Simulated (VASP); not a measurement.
The system is LaPt3.

```
La Pt
1.0
     4.07450    0.00000    0.00000
     0.00000    4.07450    0.00000
     0.00000    0.00000    4.07450
La Pt
1 3
Direct
  0.00000 0.00000 0.00000
  0.00000 0.50000 0.50000
  0.50000 0.00000 0.50000
  0.50000 0.50000 0.00000
```

* Program: VASP 6.6.1
* Task: relaxation of cell and atoms
* Functional: PBEsol
* Potentials or basis: VASP PAW PBE potentials, release 64 (La, Pt)
* Cutoff: 600 eV
* k mesh: 6 × 6 × 6
* Occupations: methfessel-paxton, width 0.05 eV
* Spin: no spin polarisation

At the start: pressure 13.3 GPa; volume 16.91 Å³/atom.

Problem. How do energy, volume and symmetry change on relaxing?

Solution. Over 4 steps the energy falls by 44.1 meV/atom and the volume is 18.05 Å³/atom (+6.7 %); space group Pm-3m (No. 221, to 0.05 Å).

Step by step:
| step | energy change (eV) | largest force (eV/Å) | pressure (GPa) | volume (Å³) |
| --- | --- | --- | --- | --- |
| 1 | 0.0000 | 0.0000 | 13.32 | 67.64 |
| 2 | 0.4110 | 0.0000 | -16.06 | 82.37 |
| 3 | -0.1762 | 0.0000 | -0.50 | 72.39 |
| 4 | -0.1766 | 0.0000 | -0.06 | 72.21 |

Final structure:
```
La Pt
1.0
     4.16414    0.00000    0.00000
     0.00000    4.16414    0.00000
     0.00000    0.00000    4.16414
La Pt
1 3
Direct
  0.00000 0.00000 0.00000
  0.00000 0.50000 0.50000
  0.50000 0.00000 0.50000
  0.50000 0.50000 0.00000
```

Caveat: the PAW data sets were made with another functional, which shifts forces and pressure a little.

Timing: the PBEsol cell relaxation behind this (4 atoms in its input) took 81 s on one MPI rank of Intel Xeon 6975P-C (Granite Rapids). Command: `mpirun -np 1 vasp_std > vasp.out`. The host was shared, so the time is rough.
